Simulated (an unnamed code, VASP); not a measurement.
# AlAs: VASP beside the unnamed code, part 3 of 3

Wanted: the spread between two codes on one cell, functional and k mesh. The cell is taken from a series of VASP runs on this material, whose earlier steps may have relaxed, scaled or displaced it; both programs get it as it stands.

VASP 6.6.1 and the unnamed code.

So far: The starting structure; the unnamed code: zone-centre phonons, PBEsol; VASP: zone-centre phonons, PBEsol.

## 3. VASP: zone-centre phonons, PBEsol (continued)

Level of this step: PBEsol; plane waves and PAW (As, Al) (VASP).

Numbers of over 12 decimals in the logs are rounded to 6 here.

OUTCAR, selected parts (step 3):

```text
ion  position               nearest neighbor table
   1  0.750  0.750  0.750-   2 2.46   2 2.46   2 2.46   2 2.46
   2  0.000  0.000  0.000-   1 2.46   1 2.46   1 2.46   1 2.46

  LATTYP: Found a face centered cubic cell.
 ALAT       =     5.6815823334

 Subroutine GETGRP returns: Found 24 space group operations
 (whereof 24 operations were pure point group operations)

The static configuration has the point symmetry T_d .

 Found     47 irreducible k-points:

   k-points           NKPTS =     47   k-points in BZ     NKDIM =     47   number of bands    NBANDS=     10

   dimension x,y,z NGX =    28 NGY =   28 NGZ =   28
   dimension x,y,z NGXF=    56 NGYF=   56 NGZF=   56

   ENCUT  =  450.0 eV  33.07 Ry    5.75 a.u.   6.95  6.95  6.95*2*pi/ulx,y,z

   NELECT =       8.0000    total number of electrons

 k-points in reciprocal lattice and weights: Automatic mesh
   0.00000000  0.00000000  0.00000000       0.001
   0.10000000  0.00000000  0.00000000       0.008
   0.20000000  0.00000000  0.00000000       0.008
   0.30000000  0.00000000  0.00000000       0.008
   0.40000000  0.00000000  0.00000000       0.008
   0.50000000  0.00000000  0.00000000       0.004
   0.10000000  0.10000000  0.00000000       0.006
   0.20000000  0.10000000  0.00000000       0.024
   0.30000000  0.10000000  0.00000000       0.024
[...]
-0.30000000  0.40000000  0.20000000       0.024
  -0.30000000  0.50000000  0.20000000       0.012

 average (electrostatic) potential at core
       1 -49.5157       2 -76.0518

  Total        0.0010545      0.0010545      0.0010545      0.0000000      0.0000000     -0.0000000
  in kB        0.0368493      0.0368493      0.0368493      0.0000000      0.0000000     -0.0000000
  external PRESSURE =       0.0368493 kB  Pullay stress =       0.0000000 kB

  energy-cutoff  :      450.00
  volume of cell :       45.85
      direct lattice vectors                 reciprocal lattice vectors
     0.000000000  2.840791167  2.840791167    -0.176007306  0.176007306  0.176007306
     2.840791167  0.000000000  2.840791167     0.176007306 -0.176007306  0.176007306
     2.840791167  2.840791167  0.000000000     0.176007306  0.176007306 -0.176007306

 POSITION                                       TOTAL-FORCE (eV/Angst)
 -----------------------------------------------------------------------------------
      4.26119      4.26119      4.26119         0.000000      0.000000      0.000000
      0.00000      0.00000      0.00000        -0.000000     -0.000000     -0.000000
 -----------------------------------------------------------------------------------
    total drift:                               -0.000000     -0.000000     -0.000000

 MACROSCOPIC STATIC DIELECTRIC TENSOR (including local field effects in DFT)
 ------------------------------------------------------
           9.483591     0.000000     0.000000
          -0.000000     9.483591     0.000000
           0.000000     0.000000     9.483591
 ------------------------------------------------------

 PIEZOELECTRIC TENSOR (including local field effects)  for field in x, y, z        (C/m^2)
          XX          YY          ZZ          XY          YZ          ZX
  --------------------------------------------------------------------------------
  x     0.00000     0.00000     0.00000     0.00000     0.66953     0.00000
  y     0.00000    -0.00000     0.00000     0.00000     0.00000     0.66953
  z    -0.00000    -0.00000     0.00000     0.66953     0.00000     0.00000

 BORN EFFECTIVE CHARGES (including local field effects) (in |e|, cummulative output)
 ---------------------------------------------------------------------------------
 ion    1
    1    -2.14453     0.00000     0.00000
    2     0.00000    -2.14453     0.00000
    3    -0.00000    -0.00000    -2.14453
 ion    2
    1     2.14453    -0.00000    -0.00000
    2     0.00000     2.14453    -0.00000
    3     0.00000     0.00000     2.14453

 Eigenvectors and eigenvalues of the dynamical matrix
 ----------------------------------------------------

   1 f  =   10.595018 THz    66.570463 2PiTHz  353.411766 cm-1    43.817455 meV
             X         Y         Z           dx          dy          dz
      4.261187  4.261187  4.261187    -0.514504    0.000000    0.000000
      0.000000  0.000000  0.000000     0.857488   -0.000000    0.000000

   2 f  =   10.595018 THz    66.570463 2PiTHz  353.411766 cm-1    43.817455 meV
             X         Y         Z           dx          dy          dz
      4.261187  4.261187  4.261187     0.000000    0.000000   -0.514504
      0.000000  0.000000  0.000000     0.000000    0.000000    0.857488

   3 f  =   10.595018 THz    66.570463 2PiTHz  353.411766 cm-1    43.817455 meV
             X         Y         Z           dx          dy          dz
      4.261187  4.261187  4.261187     0.000000   -0.514504   -0.000000
      0.000000  0.000000  0.000000     0.000000    0.857488    0.000000

   4 f/i=    0.000679 THz     0.004267 2PiTHz    0.022653 cm-1     0.002809 meV
             X         Y         Z           dx          dy          dz
      4.261187  4.261187  4.261187     0.000000    0.000000    0.857488
      0.000000  0.000000  0.000000     0.000000    0.000000    0.514504

   5 f/i=    0.000679 THz     0.004267 2PiTHz    0.022653 cm-1     0.002809 meV
             X         Y         Z           dx          dy          dz
      4.261187  4.261187  4.261187    -0.430985   -0.741308    0.000000
      0.000000  0.000000  0.000000    -0.258597   -0.444795    0.000000

   6 f/i=    0.000679 THz     0.004267 2PiTHz    0.022653 cm-1     0.002809 meV
             X         Y         Z           dx          dy          dz
      4.261187  4.261187  4.261187     0.741308   -0.430985    0.000000
      0.000000  0.000000  0.000000     0.444795   -0.258597    0.000000

 MACROSCOPIC STATIC DIELECTRIC TENSOR IONIC CONTRIBUTION
 ------------------------------------------------------
           1.992193    -0.000000     0.000000
          -0.000000     1.992193     0.000000
           0.000000     0.000000     1.992193
 ------------------------------------------------------

 ELASTIC MODULI CONTR FROM IONIC RELAXATION (kBar)
 Direction    XX          YY          ZZ          XY          YZ          ZX
 --------------------------------------------------------------------------------
 XX          -0.0000      0.0000      0.0000      0.0000     -0.0000      0.0000
 YY           0.0000     -0.0000     -0.0000      0.0000      0.0000      0.0000
 ZZ           0.0000     -0.0000     -0.0000     -0.0000      0.0000      0.0000
 XY           0.0000      0.0000     -0.0000   -226.1014      0.0000      0.0000
 YZ          -0.0000      0.0000      0.0000      0.0000   -226.1014      0.0000
 ZX           0.0000      0.0000      0.0000      0.0000      0.0000   -226.1014
 --------------------------------------------------------------------------------

 PIEZOELECTRIC TENSOR IONIC CONTR  for field in x, y, z        (C/m^2)
          XX          YY          ZZ          XY          YZ          ZX
  --------------------------------------------------------------------------------
  x    -0.00000     0.00000     0.00000     0.00000    -0.63152     0.00000
  y     0.00000     0.00000     0.00000     0.00000     0.00000    -0.63152
  z     0.00000     0.00000    -0.00000    -0.63152    -0.00000    -0.00000
```

Energies printed during the response cycles are not total energies of the cell. The dielectric response converges more slowly with the mesh than energies do, so tensor and charges may still move on a finer one.

## 4. Side by side

Known differences besides the potentials themselves: the data sets hold 18 valence electrons in the unnamed code (default PAW (the set named soft_2) files) and 8 in VASP; the cutoff is 420 eV in the unnamed code and 450 eV in VASP; the unnamed code makes its cores anew for this functional, VASP keeps those of its PBE data sets; VASP leaves aspherical gradient terms in its spheres out (LASPH is not set), the unnamed code keeps them. Total energies have different zeros and are not compared.

Both answers:

| quantity | unnamed code | VASP | difference |
| --- | --- | --- | --- |
| ε∞ xx | 9.54 | 9.48 | +0.58 % |
| ε∞ yy | 9.54 | 9.48 | +0.58 % |
| ε∞ zz | 9.54 | 9.48 | +0.58 % |
| Born charge of As1 (mean of the diagonal) (e) | -2.16 | -2.14 | -0.01 |
| Born charge of Al2 (mean of the diagonal) (e) | 2.16 | 2.14 | +0.01 |
| optical mode 1 to 3 (cm⁻¹) | 351.5 | 353.4 | -0.54 % |

Modes are paired by rising frequency and degeneracy, not by their patterns, so a pair may still set unlike modes beside each other.

## 5. Further runs

Further runs change the set-up of one program: the unnamed code's method, potentials or start, or VASP's data sets, cutoff or form of LDA. The table gives the unnamed code less VASP for each quantity, since a change that brings one quantity closer may part another.

| run | optical mode 1 to 3 (%) |
| --- | --- |
| as above | -0.54 |
| unnamed code's all-electron LAPW method | -0.59 |

The further unnamed-code run took 34 s on 4 threads of Arm Neoverse V1, shared host.

## 6. Results

```
r.m.s. difference of the optical zone-centre modes, each program's sorted by frequency (zone-centre phonons, PBEsol) : 1.9 cm⁻¹
difference in ε∞ xx (zone-centre phonons, PBEsol)                                                                    : +0.6 %
```

In words: The r.m.s. difference of the optical zone-centre modes, each program's sorted by frequency is 1.9 cm⁻¹ (zone-centre phonons, PBEsol). Among the rows given in per cent, the largest difference of the zone-centre phonons, PBEsol pair is in ε∞ xx, +0.6 %; the dielectric tensor converges slowly with the mesh, which the unnamed code refines and VASP takes as typed. For zone-centre phonons, PBEsol, no further run moves any of the tabulated differences by more than a quarter of its size. Such differences can come from data sets, numerical settings and the points named under the comparisons, not from the functional's error against experiment.

[Lines on the potential files, build, host, timing and source positions are cut from VASP's logs without a mark.]

[Logs are printed without paths, hosts, clocks, repeated set-up lines and the standing remarks that a program may print on its own settings, such as how far it seeks lower states.]

[Hosts, paths, dates, database ids (printed as entryN), source tags and the programs' standing remarks are cut or masked in the printed files.]
